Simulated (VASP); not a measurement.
# MnI2 (P-3m1) in VASP: single point with LDA+U

Aim: the single point of MnI2 with LDA+U.

All numbers are computed with VASP 6.6.1; they aren't measurements. Logs are shortened: lines on timing, memory, paths and dates and some standing lists are left out, and cuts for length are marked.

### Step 1. The cell of the first run

It takes space group P-3m1 (No. 164, trigonal). The conventional cell has a = 4.160 Å, b = 4.160 Å, c = 6.820 Å, α = 90.00°, β = 90.00°, γ = 120.00°. Within 3.9 Å of Mn (site symmetry -3m) lie 6 I at 2.95 Å. I (site symmetry 3m) has 3 Mn at 2.95 Å within 3.9 Å.

### Step 2. Single point, LDA+U, collinear spin, ferromagnetic start

Input file INCAR:

```
PREC = Accurate
ENCUT = 520
EDIFF = 1E-7
ISMEAR = -1
SIGMA = 0.05
LREAL = F
LASPH = T
NELM = 150
ALGO = Normal
ISIF = 2
LWAVE = F
LCHARG = T
ISPIN = 2
MAGMOM = 4.5 0 0
LORBIT = 11
LMAXMIX = 4
LDAU = T
LDAUTYPE = 2
LDAUL = 2 -1
LDAUU = 5.2 0
LDAUJ = 0 0
LDAUPRINT = 1
LELF = T
LVHAR = T
NBANDS = 24
```

Input file KPOINTS:

```
regular mesh
0
Gamma
  4 4 3
```

Input file POSCAR:

```
MnI2
1.0
    4.1600000000      0.0000000000      0.0000000000
   -2.0800000000      3.6026656797      0.0000000000
    0.0000000000      0.0000000000      6.8200000000
Mn I
1 2
Direct
    0.0000000000      0.0000000000      0.0000000000
    0.3333333333      0.6666666667      0.2500000000
    0.6666666667      0.3333333333      0.7500000000
```

Potentials or basis: VASP PAW LDA potentials, release 64 (Mn_pv, I).

Started as:

```bash
$ cat potpaw_LDA.64/Mn_pv/POTCAR potpaw_LDA.64/I/POTCAR > POTCAR
$ mpirun -np 1 vasp_std > vasp.out
```

OUTCAR:

```text
PREC = Accurate
   ENCUT = 520
   EDIFF = 1E-7
   ISMEAR = -1
   LREAL = F
   LASPH = T
   NELM = 150
   ISIF = 2
   ISPIN = 2
   LORBIT = 11

 ion  position               nearest neighbor table
   1  0.000  0.000  0.000-   2 2.95   3 2.95   2 2.95   3 2.95   3 2.95   2 2.95
   2  0.333  0.667  0.250-   1 2.95   1 2.95   1 2.95
   3  0.667  0.333  0.750-   1 2.95   1 2.95   1 2.95

  LATTYP: Found a hexagonal cell.
 ALAT       =     4.1600000000
 C/A-ratio  =     1.6394230769

  Lattice vectors:

 A1 = (   4.1600000000,   0.0000000000,   0.0000000000)
 A2 = (  -2.0800000000,   3.6026656797,   0.0000000000)
 A3 = (   0.0000000000,   0.0000000000,   6.8200000000)

Analysis of symmetry for initial positions (statically):
=====================================================================
 Subroutine PRICEL returns:
 Original cell was already a primitive cell.

 Routine SETGRP: Setting up the symmetry group for a
 hexagonal supercell.

 Subroutine GETGRP returns: Found 12 space group operations
 (whereof 12 operations were pure point group operations)
 out of a pool of 24 trial point group operations.

The static configuration has the point symmetry D_3d.

Analysis of symmetry for dynamics (positions and initial velocities):
=====================================================================
 Subroutine PRICEL returns:
 Original cell was already a primitive cell.

 Routine SETGRP: Setting up the symmetry group for a
 hexagonal supercell.

 Subroutine GETGRP returns: Found 12 space group operations
 (whereof 12 operations were pure point group operations)
 out of a pool of 24 trial point group operations.

The dynamic configuration has the point symmetry D_3d.

Analysis of structural, dynamic, and magnetic symmetry:
=====================================================================
 Subroutine PRICEL returns:
 Original cell was already a primitive cell.

 Routine SETGRP: Setting up the symmetry group for a
 hexagonal supercell.

 Subroutine GETGRP returns: Found 12 space group operations
 (whereof 12 operations were pure point group operations)
 out of a pool of 24 trial point group operations.

The overall configuration has the point symmetry D_3d.

 Subroutine INISYM returns: Found 12 space group operations
 (whereof 12 operations are pure point group operations),
 and found     1 'primitive' translations

----------------------------------------------------------------------------------------

                                     Primitive cell

  volume of cell :     102.2119

  direct lattice vectors                    reciprocal lattice vectors
     4.160000000  0.000000000  0.000000000     0.240384615  0.138786122  0.000000000
    -2.080000000  3.602665680  0.000000000     0.000000000  0.277572245  0.000000000
     0.000000000  0.000000000  6.820000000     0.000000000  0.000000000  0.146627566

  length of vectors
     4.160000000  4.160000000  6.820000000     0.277572245  0.277572245  0.146627566

  position of ions in fractional coordinates (direct lattice)
     0.000000000  0.000000000  0.000000000
     0.333333333  0.666666667  0.250000000
     0.666666667  0.333333333  0.750000000

  ion indices of the primitive-cell ions
   primitive index   ion index
                 1           1
                 2           2
                 3           3

----------------------------------------------------------------------------------------

 KPOINTS: regular mesh

Automatic generation of k-mesh.
 Grid dimensions read from file:
 generate k-points for:    4    4    3

[... 58 lines left out ...]
   NELECT =      27.0000    total number of electrons
   NUPDOWN=      -1.0000    fix difference up-down
   EMIN   =  10.00;   EMAX   =-10.00  energy-range for DOS
   EFERMI =   0.00;   METHOD = LEGACY
   ISMEAR =    -1;   SIGMA  =   0.05  broadening in eV -4-tet -1-fermi 0-gaus
   EFERMI_NEDOS =   21; number of points for ismear=-14 and -15
   IALGO  =     38    algorithm
   IMIX   =      4    mixing-type and parameters
     AMIX     =   0.40;   BMIX     =  1.00
     AMIX_MAG =   1.60;   BMIX_MAG =  1.00
  volume/ion in A,a.u.               =      34.07       229.92
  Fermi-wavevector in a.u.,A,eV,Ry     =   1.050418  1.985002 15.012372  1.103378
  Thomas-Fermi vector in A             =   2.185420
   LORBIT       =     11    0 simple, 1 ext, 2 COOP (PROOUT), +10 PAW based schemes
 LDA+U is selected, type is set to LDAUTYPE =  2
   angular momentum for each species LDAUL =     2   -1
   U (eV)           for each species LDAUU =   5.2  0.0
   J (eV)           for each species LDAUJ =   0.0  0.0
   GGA     = CA    functional components
   LHFCALC =     F    Hartree Fock is set to
   AEXX    =    0.0000 exact exchange contribution
   IVDW    =     0    specifies the selected vdW correction
   LEPSILON=     F    determine dielectric tensor
   LRPA    =     F    only Hartree local field effects (RPA)
 spin polarized calculation
  energy-cutoff  :      520.00
  volume of cell :      102.21
 maximum number of plane-waves:      2779
 NGX is ok and might be reduce to    32
   NGX = 15   NGY = 15   NGZ = 25

atom =   1  type =  1  l = 2

 onsite density matrix

spin component  1

  0.9422 -0.0000 -0.0000 -0.0090  0.0000
 -0.0000  0.9494  0.0000 -0.0000 -0.0090
 -0.0000  0.0000  0.9366  0.0000 -0.0000
 -0.0090 -0.0000  0.0000  0.9494  0.0000
  0.0000 -0.0090 -0.0000  0.0000  0.9422

spin component  2

  0.0295 -0.0000 -0.0000 -0.0274  0.0000
 -0.0000  0.0489  0.0000 -0.0000 -0.0274
 -0.0000  0.0000  0.0101 -0.0000 -0.0000
 -0.0274 -0.0000 -0.0000  0.0489 -0.0000
  0.0000 -0.0274 -0.0000 -0.0000  0.0295

 occupancies and eigenvectors

  o =  0.0101  v =  0.0000  0.0000  0.0000  0.0000  0.0000  0.0000  0.0000  1.0000  0.0000  0.0000      0.0000  0.0000  0.0000  0.0000  0.0000  0.0000  0.0000  0.0000  0.0000  0.0000
  o =  0.0101  v =  0.0000  0.0000  0.0000  0.0000  0.0000 -0.0000  0.5770 -0.0000 -0.0000  0.8167      0.0000  0.0000  0.0000  0.0000  0.0000  0.0000  0.0000  0.0000  0.0000  0.0000
  o =  0.0101  v =  0.0000  0.0000  0.0000  0.0000  0.0000  0.8167  0.0000 -0.0000  0.5770  0.0000      0.0000  0.0000  0.0000  0.0000  0.0000  0.0000  0.0000  0.0000  0.0000  0.0000
  o =  0.0683  v =  0.0000  0.0000  0.0000  0.0000  0.0000 -0.0000  0.8167  0.0000 -0.0000 -0.5770      0.0000  0.0000  0.0000  0.0000  0.0000  0.0000  0.0000  0.0000  0.0000  0.0000
  o =  0.0683  v =  0.0000  0.0000  0.0000  0.0000  0.0000  0.5770 -0.0000  0.0000 -0.8167  0.0000      0.0000  0.0000  0.0000  0.0000  0.0000  0.0000  0.0000  0.0000  0.0000  0.0000
  o =  0.9360  v =  0.0000  0.5612  0.0000 -0.0000  0.8277  0.0000  0.0000  0.0000  0.0000  0.0000      0.0000  0.0000  0.0000  0.0000  0.0000  0.0000  0.0000  0.0000  0.0000  0.0000
  o =  0.9360  v = -0.8277  0.0000 -0.0000 -0.5612  0.0000  0.0000  0.0000  0.0000  0.0000  0.0000      0.0000  0.0000  0.0000  0.0000  0.0000  0.0000  0.0000  0.0000  0.0000  0.0000
  o =  0.9366  v =  0.0000 -0.0000  1.0000 -0.0000 -0.0000  0.0000  0.0000  0.0000  0.0000  0.0000      0.0000  0.0000  0.0000  0.0000  0.0000  0.0000  0.0000  0.0000  0.0000  0.0000
  o =  0.9555  v =  0.0000  0.8277  0.0000 -0.0000 -0.5612  0.0000  0.0000  0.0000  0.0000  0.0000      0.0000  0.0000  0.0000  0.0000  0.0000  0.0000  0.0000  0.0000  0.0000  0.0000
  o =  0.9555  v =  0.5612  0.0000 -0.0000 -0.8277  0.0000  0.0000  0.0000  0.0000  0.0000  0.0000      0.0000  0.0000  0.0000  0.0000  0.0000  0.0000  0.0000  0.0000  0.0000  0.0000

 number of electron      27.0000005 magnetization       5.0000030

 Free energy of the ion-electron system (eV)
  ---------------------------------------------------
  ext. energy  EPLUGINS =         0.00000000
  ---------------------------------------------------
  free energy    TOTEN  =       -12.99241890 eV

  energy without entropy =      -12.99241890  energy(sigma->0) =      -12.99241890

 E-fermi :   4.0350     XC(G=0):  -8.9397

 val. band max:        2.9665677899   @ k =   0.0000   0.0000   0.3333
 cond. band min:       5.5514361957   @ k =   0.5000  -0.0000   0.0000
 fundamental gap:      2.5848684059
 Fermi energy:         4.0350480899

 spin component 1

 k-point     1 :       0.0000    0.0000    0.0000
  band No.  band energies     occupation
      1     -46.7498      1.00000
      2     -46.7498      1.00000
      3     -46.7442      1.00000
      4      -9.4816      1.00000
      5      -8.7458      1.00000
      6      -2.0112      1.00000
[... 232 lines left out ...]
     23      11.7567      0.00000
     24      11.9646      0.00000
 Fermi energy:         4.0350480899

 spin component 2

 k-point     1 :       0.0000    0.0000    0.0000
  band No.  band energies     occupation
      1     -42.2248      1.00000
      2     -42.2248      1.00000
      3     -42.2180      1.00000
      4      -9.3851      1.00000
      5      -8.6837      1.00000
      6      -0.8692      1.00000
[... 232 lines left out ...]
     23      12.2547      0.00000
     24      12.7343      0.00000

------------------------ aborting loop because EDIFF is reached ----------------------------------------

  FORCE on cell =-STRESS in cart. coord.  units (eV):
  Direction    XX          YY          ZZ          XY          YZ          ZX
  --------------------------------------------------------------------------------------
  -------------------------------------------------------------------------------------
  Total       -1.3569520     -1.3569520     -1.6015535     -0.0000000      0.0000000      0.0000000
  in kB      -21.2702899    -21.2702899    -25.1044300     -0.0000000      0.0000000      0.0000000
  external PRESSURE =     -22.5483366 kB  Pullay stress =       0.0000000 kB

 VOLUME and BASIS-vectors are now :
 -----------------------------------------------------------------------------
  energy-cutoff  :      520.00
  volume of cell :      102.21
      direct lattice vectors                 reciprocal lattice vectors
     4.160000000  0.000000000  0.000000000     0.240384615  0.138786122  0.000000000
    -2.080000000  3.602665680  0.000000000     0.000000000  0.277572245  0.000000000
     0.000000000  0.000000000  6.820000000     0.000000000  0.000000000  0.146627566

 POSITION                                       TOTAL-FORCE (eV/Angst)
 -----------------------------------------------------------------------------------
      0.00000      0.00000      0.00000        -0.000000      0.000000      0.000000
     -0.00000      2.40178      1.70500         0.000000     -0.000000     -0.401266
      2.08000      1.20089      5.11500        -0.000000      0.000000      0.401266
 -----------------------------------------------------------------------------------
    total drift:                               -0.000000     -0.000000      0.000000

  FREE ENERGIE OF THE ION-ELECTRON SYSTEM (eV)
  ---------------------------------------------------
  free  energy   TOTEN  =       -12.9924189025 eV

  energy  without entropy=      -12.9924189025  energy(sigma->0) =      -12.99241890

 total charge

# of ion       s       p       d       tot
------------------------------------------
    1        0.220   6.142   4.871  11.233
    2        1.513   2.788   0.015   4.316
    3        1.513   2.788   0.015   4.316
--------------------------------------------------
tot          3.246  11.719   4.901  19.866

 magnetization (x)

# of ion       s       p       d       tot
------------------------------------------
    1        0.034   0.023   4.543   4.600
    2        0.005   0.033   0.003   0.040
    3        0.005   0.033   0.003   0.040
--------------------------------------------------
tot          0.043   0.090   4.548   4.681
```

Wall time 48 s (1 thread of AMD EPYC 7R43 (Zen 3), shared host); peak memory 0.16 GiB.

Results:

- Free energy: -12.9924 eV
- Pressure: -2.3 GPa
- Largest force: 0.401 eV/Å
- Band gap on the k mesh: 2.58 eV, indirect (least direct gap 2.72 eV)
- Net moment: 5.00 μB per cell
- Site moments: Mn +4.60; I +0.04 μB
- Valence electrons inside the program's atomic spheres: Mn 11.23; I 4.32

Forces in eV/Å, atoms in the order of the input:
```
Mn   0.000  0.000  0.000
I    0.000  0.000 -0.401
I    0.000  0.000  0.401
```

Eigenvalues of the final occupation matrices:
| site | spin | trace | eigenvalues |
| --- | --- | --- | --- |
| site 1 d | 1 | 4.72 | 0.94 0.94 0.94 0.96 0.96 |
| site 1 d | 2 | 0.17 | 0.01 0.01 0.01 0.07 0.07 |

Caveat: the k points lie up to 0.44 Å⁻¹ apart; spin-orbit coupling is left out, which moves the levels of the heavy elements. The state reached can hang on the start; a lower one may exist.
